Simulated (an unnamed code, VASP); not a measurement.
# Cross-check of ZrO2 between VASP and the unnamed code

One calculation is typed for both programs; each brings its own data sets and cutoff. How far apart do they land?

Method: plane waves, with VASP 6.6.1 beside it; single point at PBEsol, in the unnamed code.

## Step 1: Set-up

The cell holds 48 atoms: 16 Zr and 32 O. Cell: a = 9.528 Å, b = 8.519 Å, c = 9.528 Å, α = 110.9°, β = 113.7°, γ = 108.2°. It derives from ZrO2.

## Step 2: VASP: single point, PBEsol

A single point gives forces, pressure and levels at one fixed geometry, so differences don't come from the geometry; what else differs is listed under the comparison.

Lines of VASP's logs that name or quote its potential files are left out.

Contents of INCAR:

```
SYSTEM = ZrO2
PREC = Normal
ENCUT = 400
EDIFF = 1E-05
NELM = 120
ISMEAR = 0
SIGMA = 0.05
LREAL = Auto
ALGO = Fast
GGA = PS
NBANDS = 232
LASPH = .TRUE.
LORBIT = 11
LWAVE = .FALSE.
LCHARG = .FALSE.
KPAR = 4
NCORE = 2
```

Contents of POSCAR:

```
ZrO2
1.0
   -6.0006179113      5.2086686749      5.2580380119
    4.2683250569     -5.2086686749      5.2173999959
    6.0006179113      5.2086686749     -5.2580380119
Zr O
16 32
Direct
    0.5832356547      0.4934273529      0.3668692725
    0.0832356547      0.9934273529      0.3668692725
    0.0832356547      0.4934273529      0.8668692725
    0.5832356547      0.9934273529      0.8668692725
    0.8734419196      0.7565726471      0.8398083018
    0.3734419196      0.2565726471      0.8398083018
    0.3734419196      0.7565726471      0.3398083018
    0.8734419196      0.2565726471      0.3398083018
    0.4167643453      0.5065726471      0.6331307275
    0.9167643453      0.0065726471      0.6331307275
    0.9167643453      0.5065726471      0.1331307275
    0.4167643453      0.0065726471      0.1331307275
    0.1265580804      0.2434273529      0.1601916982
    0.6265580804      0.7434273529      0.1601916982
    0.6265580804      0.2434273529      0.6601916982
    0.1265580804      0.7434273529      0.6601916982
    0.5066018110      0.4564968562      0.1178857636
    0.0066018110      0.9564968562      0.1178857636
    0.0066018110      0.4564968562      0.6178857636
    0.5066018110      0.9564968562      0.6178857636
    0.6613889074      0.7935031438      0.8001049548
    0.1613889074      0.2935031438      0.8001049548
    0.1613889074      0.7935031438      0.3001049548
    0.6613889074      0.2935031438      0.3001049548
    0.4933981890      0.5435031438      0.8821142364
    0.9933981890      0.0435031438      0.8821142364
    0.9933981890      0.5435031438      0.3821142364
    0.4933981890      0.0435031438      0.3821142364
    0.3386110926      0.2064968562      0.1998950452
    0.8386110926      0.7064968562      0.1998950452
    0.8386110926      0.2064968562      0.6998950452
    0.3386110926      0.7064968562      0.6998950452
    0.8608841711      0.7140066064      0.5959338802
    0.3608841711      0.2140066065      0.5959338801
    0.3608841711      0.7140066064      0.0959338802
    0.8608841711      0.2140066065      0.0959338802
    0.3819272737      0.5359933936      0.3968775646
    0.8819272737      0.0359933936      0.3968775646
    0.8819272737      0.5359933936      0.8968775646
    0.3819272737      0.0359933936      0.8968775646
    0.1391158289      0.2859933936      0.4040661198
    0.6391158289      0.7859933936      0.4040661198
    0.6391158289      0.2859933935      0.9040661198
    0.1391158289      0.7859933936      0.9040661198
    0.6180727263      0.4640066064      0.6031224354
    0.1180727263      0.9640066064      0.6031224354
    0.1180727263      0.4640066064      0.1031224354
    0.6180727263      0.9640066064      0.1031224353
```

Contents of KPOINTS:

```
Automatic mesh
0
Gamma
2 2 2
0 0 0
```

The projector-augmented-wave data sets are Zr_sv and O (PBE family, release 64).

Launch:

```
$ mpirun -np 8 vasp_std
```

Numbers of over 12 decimals in the logs are rounded to 6 here.

Output:

```text
[banner, memory and clock lines left out]
running    8 mpi-ranks, on    1 nodes
[...]
|                                                                             |
|               ----> ADVICE to this user running VASP <----                  |
|                                                                             |
|     You enforced a specific xc type in the INCAR file but a different       |
|     [... a line on the potential file left out ...]
|     I HOPE YOU KNOW WHAT YOU ARE DOING!                                     |
|                                                                             |

 LDA part: xc-table for (Slater+PW92), standard interpolation
 POSCAR, INCAR and KPOINTS ok, starting setup
[...]
entering main loop
       N       E                     dE             d eps       ncg     rms          rms(c)
DAV:   1     0.345433328513E+04    0.34543E+04   -0.18583E+05  2784   0.139E+03
DAV:   2    -0.224716188906E+03   -0.36790E+04   -0.35430E+04  3288   0.440E+02
DAV:   3    -0.538801353537E+03   -0.31409E+03   -0.31224E+03  3496   0.122E+02
DAV:   4    -0.565652134884E+03   -0.26851E+02   -0.26826E+02  4648   0.281E+01
[...]
RMM:  17    -0.481605901964E+03   -0.83904E-03   -0.83692E-03  5357   0.118E-01    0.420E-01
RMM:  18    -0.481606554358E+03   -0.65239E-03   -0.38695E-03  5369   0.985E-02    0.454E-01
RMM:  19    -0.481606706087E+03   -0.15173E-03   -0.18463E-03  5216   0.583E-02    0.449E-01
WARNING in EDDRMM: call to ZHEGV failed, returncode =   6  3     76
WARNING in EDDRMM: call to ZHEGV failed, returncode =   8  4     93
RMM:  20    -0.481606723151E+03   -0.17064E-04   -0.60980E-04  5004   0.399E-02    0.419E-01
RMM:  21    -0.481606450592E+03    0.27256E-03   -0.31812E-04  5059   0.355E-02    0.361E-01
RMM:  22    -0.481606134264E+03    0.31633E-03   -0.36685E-04  4839   0.426E-02    0.258E-01
RMM:  23    -0.481605942445E+03    0.19182E-03   -0.43900E-04  4663   0.470E-02    0.136E-01
RMM:  24    -0.481605903696E+03    0.38749E-04   -0.17263E-04  4733   0.274E-02    0.730E-02
RMM:  25    -0.481605894793E+03    0.89035E-05   -0.70705E-05  3662   0.168E-02
   1 F= -.48160589E+03 E0= -.48160589E+03  d E =-.135910E-13
```

From OUTCAR (step 2):

```text
  Total      -20.5220340    -20.3853275    -20.0605013      0.0000000      0.0000000     -0.4086242
  in kB      -58.7206187    -58.3294544    -57.4000144      0.0000000      0.0000000     -1.1692148
  external PRESSURE =     -58.1500292 kB  Pullay stress =       0.0000000 kB

 POSITION                                       TOTAL-FORCE (eV/Angst)
 -----------------------------------------------------------------------------------
      0.80778      2.37868      3.71207        -0.006046      0.006572     -0.011887
      5.94225     -2.82999      3.69175        -0.006046      0.006572     -0.011887
      6.80839      2.37868     -1.54597        -0.006046      0.006572     -0.011887
      5.94225      2.37868      3.69175        -0.006046      0.006572     -0.011887
      3.02748      4.98302      4.12419         0.006046      0.006572      0.011887
      3.89362      4.98302     -1.11353         0.006046      0.006572      0.011887
      3.02748     -0.22565      4.12419         0.006046      0.006572      0.011887
     -2.10700      4.98302      4.14451         0.006046      0.006572      0.011887
      3.46055      2.82999      1.50533         0.006046     -0.006572      0.011887
     -1.67392      8.03866      1.52565         0.006046     -0.006572      0.011887
     -2.54007      2.82999      6.76337         0.006046     -0.006572      0.011887
     -1.67392      2.82999      1.52565         0.006046     -0.006572      0.011887
      1.24085      0.22565      1.09321        -0.006046     -0.006572     -0.011887
      0.37470      0.22565      6.33093        -0.006046     -0.006572     -0.011887
[...]
-----------------------------------------------------------------------------------
    total drift:                                0.000001      0.000002     -0.000002

  FREE ENERGIE OF THE ION-ELECTRON SYSTEM (eV)
  ---------------------------------------------------
  free  energy   TOTEN  =      -481.6058947927 eV

  energy  without entropy=     -481.6058947927  energy(sigma->0) =     -481.60589479

[... 1 further part left out ...]
```

The gap is read on the k-mesh alone, so it is an upper bound where the band edges lie off the mesh. The PAW data sets were made with PBE, which is usual practice but a small mismatch for other functionals.

## Step 3: unnamed code: single point, PBEsol

The unnamed code runs on its default PAW (the set named soft_2) files.

The same cell, functional, mesh and smearing now go to the unnamed code, which takes its cutoff from its data sets.

Contents of input.yaml:

```yaml
crystal:
  lattice:
    - [-6.0006179113, 5.2086686749, 5.2580380119]
    - [4.2683250569, -5.2086686749, 5.2173999959]
    - [6.0006179113, 5.2086686749, -5.2580380119]
  atoms:
    - { symbol: Zr, position: [0.5832356547, 0.4934273529, 0.3668692725] }
    - { symbol: Zr, position: [0.0832356547, 0.9934273529, 0.3668692725] }
    - { symbol: Zr, position: [0.0832356547, 0.4934273529, 0.8668692725] }
    - { symbol: Zr, position: [0.5832356547, 0.9934273529, 0.8668692725] }
    - { symbol: Zr, position: [0.8734419196, 0.7565726471, 0.8398083018] }
    - { symbol: Zr, position: [0.3734419196, 0.2565726471, 0.8398083018] }
    - { symbol: Zr, position: [0.3734419196, 0.7565726471, 0.3398083018] }
    - { symbol: Zr, position: [0.8734419196, 0.2565726471, 0.3398083018] }
    - { symbol: Zr, position: [0.4167643453, 0.5065726471, 0.6331307275] }
    - { symbol: Zr, position: [0.9167643453, 0.0065726471, 0.6331307275] }
    - { symbol: Zr, position: [0.9167643453, 0.5065726471, 0.1331307275] }
    - { symbol: Zr, position: [0.4167643453, 0.0065726471, 0.1331307275] }
    - { symbol: Zr, position: [0.1265580804, 0.2434273529, 0.1601916982] }
    - { symbol: Zr, position: [0.6265580804, 0.7434273529, 0.1601916982] }
    - { symbol: Zr, position: [0.6265580804, 0.2434273529, 0.6601916982] }
    - { symbol: Zr, position: [0.1265580804, 0.7434273529, 0.6601916982] }
    - { symbol: O, position: [0.506601811, 0.4564968562, 0.1178857636] }
    - { symbol: O, position: [0.006601811, 0.9564968562, 0.1178857636] }
    - { symbol: O, position: [0.006601811, 0.4564968562, 0.6178857636] }
    - { symbol: O, position: [0.506601811, 0.9564968562, 0.6178857636] }
    - { symbol: O, position: [0.6613889074, 0.7935031438, 0.8001049548] }
    - { symbol: O, position: [0.1613889074, 0.2935031438, 0.8001049548] }
    - { symbol: O, position: [0.1613889074, 0.7935031438, 0.3001049548] }
    - { symbol: O, position: [0.6613889074, 0.2935031438, 0.3001049548] }
    - { symbol: O, position: [0.493398189, 0.5435031438, 0.8821142364] }
    - { symbol: O, position: [0.993398189, 0.0435031438, 0.8821142364] }
    - { symbol: O, position: [0.993398189, 0.5435031438, 0.3821142364] }
    - { symbol: O, position: [0.493398189, 0.0435031438, 0.3821142364] }
    - { symbol: O, position: [0.3386110926, 0.2064968562, 0.1998950452] }
    - { symbol: O, position: [0.8386110926, 0.7064968562, 0.1998950452] }
    - { symbol: O, position: [0.8386110926, 0.2064968562, 0.6998950452] }
    - { symbol: O, position: [0.3386110926, 0.7064968562, 0.6998950452] }
    - { symbol: O, position: [0.8608841711, 0.7140066064, 0.5959338802] }
    - { symbol: O, position: [0.3608841711, 0.2140066065, 0.5959338801] }
    - { symbol: O, position: [0.3608841711, 0.7140066064, 0.0959338802] }
    - { symbol: O, position: [0.8608841711, 0.2140066065, 0.0959338802] }
    - { symbol: O, position: [0.3819272737, 0.5359933936, 0.3968775646] }
    - { symbol: O, position: [0.8819272737, 0.0359933936, 0.3968775646] }
    - { symbol: O, position: [0.8819272737, 0.5359933936, 0.8968775646] }
    - { symbol: O, position: [0.3819272737, 0.0359933936, 0.8968775646] }
    - { symbol: O, position: [0.1391158289, 0.2859933936, 0.4040661198] }
    - { symbol: O, position: [0.6391158289, 0.7859933936, 0.4040661198] }
    - { symbol: O, position: [0.6391158289, 0.2859933935, 0.9040661198] }
    - { symbol: O, position: [0.1391158289, 0.7859933936, 0.9040661198] }
    - { symbol: O, position: [0.6180727263, 0.4640066064, 0.6031224354] }
    - { symbol: O, position: [0.1180727263, 0.9640066064, 0.6031224354] }
    - { symbol: O, position: [0.1180727263, 0.4640066064, 0.1031224354] }
    - { symbol: O, position: [0.6180727263, 0.9640066064, 0.1031224353] }
hamiltonian:
  xc: pbesol
  pseudopotentials: { kind: paw }
kpoints:
  mp_grid: { grid: [2, 2, 2] }
scf:
  occupations: { method: gaussian, width: 0.05 }
  n_extra_bands: 16
output:
  forces: true
  stress: true
  eigenvalues: true
```

Launch:

```
$ dft run input.yaml --threads 8 --pin off --max-ram 18432MiB --backend cpu --events-out ev --progress --plain --runs-dir out
```

Output:

```text
scf.n_extra_bands = 16 over 192 filled bands (N_el = 384.0): the run solves 208 bands
Engine: dft, aarch64-unknown-linux-gnu
Pseudopotentials: kind: paw
Pseudopotential: Zr, paw, valence charge 12, recommended cutoff 420 eV (normal), Zr.paw
Pseudopotential: O, paw, valence charge 6, recommended cutoff 420 eV (normal), O.paw
Functional definition: PBEsol
  exchange = pbesol_x
  correlation = pbesol_c
Crystal: 48 atoms, lattice volume = 559.939 Å³
Basis set: ecut = 420 eV, 10929 PW (Γ), exchange–correlation on 128×120×128 points (8 copies of the dense FFT grid, shifted against one another)
Bands: 208, of which v1, the nominal top of the filled ones, is band 192 counted from 1 (191 counted from 0)
Symmetry: 16 space group operations
Space group: P21/c (ITA 14), of the structure as read, at distance tolerance 8.2e-5 Å
k-points: 6 of 8
Non-local potential: Zr, projectors of the file, l = 0: 3, l = 1: 2, l = 2: 2, l = 3: 2
Non-local potential: O, projectors of the file, l = 0: 2, l = 1: 2, l = 2: 1
PAW form: soft (Blöchl's): semilocal exchange-correlation on the pseudo side does not see the compensation charge
PAW frozen core: Zr, regenerated for the run's functional, and the local potential with it (the file was generated under x = pbe(κ = 0.804, μ = 0.219515), c = pbe(β = 0.066725))
PAW frozen core: O, regenerated for the run's functional, and the local potential with it (the file was generated under x = pbe(κ = 0.804, μ = 0.219515), c = pbe(β = 0.066725))
PAW one-centre angular grid: Zr, 590 points (default); XC on 64 Gauss nodes
PAW one-centre angular grid: O, 110 points (default); XC on 64 Gauss nodes
Initial density: superposition of atomic densities (neutral atoms: chi_scale 0, normalization atom), corrected by the library's trained network
Initial wavefunctions: pseudopotential atomic-orbital guess
Functional: x = pbesol(κ = 0.804, μ = 0.123457), c = pbesol(β = 0.046)
SCF iter   1: F=—  HF=-84092.724255 eV  |F-HF|=—  |Δ(HF+E_count)|=         —  Δρ=1.85e-2  dr2=1.57e0  ethr=1.77e-3  ⟨swp⟩=5.0  Hψ=4876  notcnv=0
preconditioner: auto → Resta (q_TF=auto, 2.562 Å⁻¹)  ε∞=4.6  [insulator: Δε(μ)=3.399 eV  Ē_g=15.583 eV  σ=0.050 eV  W_gap=1.00  n_scr=160 (ndim 8)  ℏωp=29.4 eV  f_vac=0.028  D(μ)=0.00/eV (n_scr^D=0)  ε∞_Penn≈4.6]
SCF iter   2: F=—  HF=-84092.360982 eV  |F-HF|=—  |Δ(HF+E_count)|=   3.63e-1  Δρ=4.71e-3  dr2=7.58e-2  ethr=4.10e-4  ⟨swp⟩=2.0  Hψ=2341  notcnv=0  defer=53
SCF iter   3: F=—  HF=-84092.347629 eV  |F-HF|=—  |Δ(HF+E_count)|=   1.34e-2  Δρ=1.78e-3  dr2=1.08e-2  ethr=1.97e-5  ⟨swp⟩=2.0  Hψ=1962  notcnv=0  defer=53
SCF iter   4: F=—  HF=-84092.348680 eV  |F-HF|=—  |Δ(HF+E_count)|=   1.05e-3  Δρ=3.54e-4  dr2=6.66e-4  ethr=2.80e-6  ⟨swp⟩=2.0  Hψ=2153  notcnv=0  defer=53
SCF iter   5: F=—  HF=-84092.348745 eV  |F-HF|=—  |Δ(HF+E_count)|=   6.45e-5  Δρ=1.96e-4  dr2=2.00e-4  ethr=1.73e-7  ⟨swp⟩=2.0  Hψ=1963  notcnv=0  defer=53
SCF iter   6: F=—  HF=-84092.348748 eV  |F-HF|=—  |Δ(HF+E_count)|=   3.08e-6  Δρ=3.45e-5  dr2=8.52e-6  ethr=5.20e-8  ⟨swp⟩=2.0  Hψ=1867  notcnv=0  defer=53
SCF iter   7: F=—  HF=-84092.347998 eV  |F-HF|=—  |Δ(HF+E_count)|=   7.50e-4  Δρ=9.73e-6  dr2=7.29e-7  ethr=2.22e-9  ⟨swp⟩=2.0  Hψ=1771  notcnv=0  defer=53
SCF iter   8: F=-84092.347998 eV  HF=-84092.347998 eV  |F-HF|=1.85e-8  |Δ(HF+E_count)|=   6.21e-7  Δρ=2.00e-6  dr2=2.69e-8  ethr=2.60e-11  ⟨swp⟩=9.5  Hψ=4780  notcnv=0
SCF 1 converged in 8 iterations: F = -84092.347998 eV  dr2 = 2.69e-8
  greatest PAW one-centre occupation: 0.996 electrons in one spin orbital (limit 2), on the Zr atom at site 15 (counted from 0), in its partial waves of l = 0
SCF converged after 8 iterations
Free energy (F): -84092.347998 eV
Harris-Foulkes:  -84092.347998 eV  (|F-HF|=1.85e-8)
Internal energy: -84092.347998 eV  (E = F + TS)
E sigma→0 (E₀):  -84092.347998 eV
Fermi energy:    12.254224 eV
--- Per-component energies (eV) ---
  E_band       = -1460.476601
  E_kinetic    = 10980.951393
  E_local      = -20249.643520  (includes V_loc(G=0)·N_el)
  E_nonlocal   = 2779.442660
  E_hartree    = 6766.493405
  E_xc         = -4934.482727
  E_vxc        = -6084.125140  (∫ρ·V_xc dr)
  E_paw        = -51257.006016  (= ΣΔE_a)
  E_vpaw       = -2420.171039  (= ΣTr[D̂ρ^β])
  E_aug_tail   = 0.079425  (compensation charges beyond the density's cutoff)
  E_ewald      = -28181.963358
  E_core_change = 3.780740  (= ΣΔE_core)
  E_smearing   = -0.000000  (= −TS)
  E_closure    = -0.000000  (closes the sum)
  Σ components = -84092.347998   (vs F -84092.347998, Δ=0.00e0)
--- Forces (eV/Å), atoms counted from 1 ---
  atom   1  Zr    -0.01630010    -0.00984507    -0.02142180
  atom   2  Zr    -0.01630010    -0.00984507    -0.02142180
  atom   3  Zr    -0.01630010    -0.00984507    -0.02142180
  atom   4  Zr    -0.01630010    -0.00984507    -0.02142180
  atom   5  Zr     0.01630010    -0.00984507     0.02142180
  atom   6  Zr     0.01630010    -0.00984507     0.02142180
  atom   7  Zr     0.01630010    -0.00984507     0.02142180
  atom   8  Zr     0.01630010    -0.00984507     0.02142180
  atom   9  Zr     0.01630010     0.00984507     0.02142180
  atom  10  Zr     0.01630010     0.00984507     0.02142180
  atom  11  Zr     0.01630010     0.00984507     0.02142180
  atom  12  Zr     0.01630010     0.00984507     0.02142180
  atom  13  Zr    -0.01630010     0.00984507    -0.02142180
  atom  14  Zr    -0.01630010     0.00984507    -0.02142180
  atom  15  Zr    -0.01630010     0.00984507    -0.02142180
  atom  16  Zr    -0.01630010     0.00984507    -0.02142180
  atom  17  O      0.00791935    -0.00474874    -0.00608793
  atom  18  O      0.00791935    -0.00474874    -0.00608793
  atom  19  O      0.00791935    -0.00474874    -0.00608793
  atom  20  O      0.00791935    -0.00474874    -0.00608793
  atom  21  O     -0.00791935    -0.00474874     0.00608793
  atom  22  O     -0.00791935    -0.00474874     0.00608793
  atom  23  O     -0.00791935    -0.00474874     0.00608793
  atom  24  O     -0.00791935    -0.00474874     0.00608793
[...]
atom  41  O     -0.01096677     0.00327015     0.00546918
  atom  42  O     -0.01096677     0.00327015     0.00546918
  atom  43  O     -0.01096677     0.00327015     0.00546918
  atom  44  O     -0.01096677     0.00327015     0.00546918
  atom  45  O      0.01096677     0.00327015    -0.00546918
  atom  46  O      0.01096677     0.00327015    -0.00546918
  atom  47  O      0.01096677     0.00327015    -0.00546918
  atom  48  O      0.01096677     0.00327015    -0.00546918
  max |Σ_I F_I| component: 3.47e-18 eV/Å
--- Stress (GPa, compression-positive) ---
       -0.476431      -0.000000      -0.116005
       -0.000000      -0.493212      -0.000000
       -0.116005      -0.000000      -0.424800
  P = ⅓ Tr σ = -0.4648 GPa (-4.648 kbar)
--- Band table (eV; the first three rows and the last of 6) ---
  k-point 0: bands = [... 188 lower, 9.9780, 9.9780, 10.2711, 10.4595, 14.2678, 14.2678, 14.4582, 14.6946, ... 12 higher]
  k-point 1: bands = [... 188 lower, 10.0178, 10.0178, 10.1645, 10.1645, 14.3916, 14.3916, 14.5198, 14.5198, ... 12 higher]
  k-point 2: bands = [... 188 lower, 10.0527, 10.0527, 10.3254, 10.3254, 14.2589, 14.2589, 14.6439, 14.6439, ... 12 higher]
  k-point 5: bands = [... 188 lower, 10.0424, 10.0424, 10.0555, 10.3812, 14.0490, 14.4815, 14.4815, 14.6920, ... 12 higher]
```

Run time: 14 s. Hardware: 8 threads of Arm Neoverse N1, shared host; peak memory 3.6 GiB.

The column dr2 measures how far the density is from self-consistency, as an energy; F and HF (Harris–Foulkes) agree once it is small.

The run ends at a pressure of -0.46 GPa, with forces up to 0.029 eV/Å.

## Step 4: Comparison

Known differences besides the PAW data sets themselves: the cutoff is 420 eV in the unnamed code and 400 eV in VASP (PREC = Normal, projectors in real space); the unnamed code makes its cores anew for this functional, VASP keeps those of its PBE data sets. Total energies have different zeros and are not compared.

The two programs side by side:

```
              quantity  unnamed  VASP  difference
        pressure (GPa)   -0.46  -5.82       +5.35
gap on the k mesh (eV)   3.590  3.591      -0.001
```

At this near-relaxed geometry the largest component of a force difference is 22 meV/Å. The unnamed code's pressure holds a Pulay correction of 0.72 GPa; VASP's holds none.

## Step 5: Looking for the cause

The difference is large enough to ask for its cause, so further runs change the set-up of one program at a time, as the table lists.

```
                                                           run  difference in pressure (GPa)
                                                      as above                           5.4
cores kept as stored, as VASP does, whose cores stay as stored                           5.4
                      unnamed's larger PAW set (cutoff 900 eV)                           5.3
                   norm-conserving potentials (cutoff 1143 eV)                           5.1
```

Wall times of the further runs, in the table's order: the unnamed code 14 s, the unnamed code 53 s and the unnamed code 64 s, on 8 threads of Arm Neoverse N1, shared host.

## Step 6: What came out

- difference in pressure (single point, PBEsol): 5.4 GPa
- r.m.s. force difference (single point, PBEsol): 11 meV/Å

What this shows: The difference in pressure is 5.4 GPa (single point, PBEsol), beyond the 1 GPa picked in this series as the mark of a large difference. For single point, PBEsol: no further run halves the difference in pressure; only the unnamed code's side was varied, and the unnamed code's runs with other potentials lie closer to each other than to VASP, which for this quantity points to VASP's side; this was not tested here. Differences of this kind measure data sets and numerical settings, not the functional's error against experiment.

[Lines on the potential files, build, host, timing and source positions are cut from VASP's logs without a mark.]

[Logs are printed without paths, hosts, clocks, repeated set-up lines and the standing remarks that a program may print on its own settings, such as how far it seeks lower states.]

[Hosts, paths, dates, database ids (printed as entryN), source tags and the programs' standing remarks are cut or masked in the printed files.]
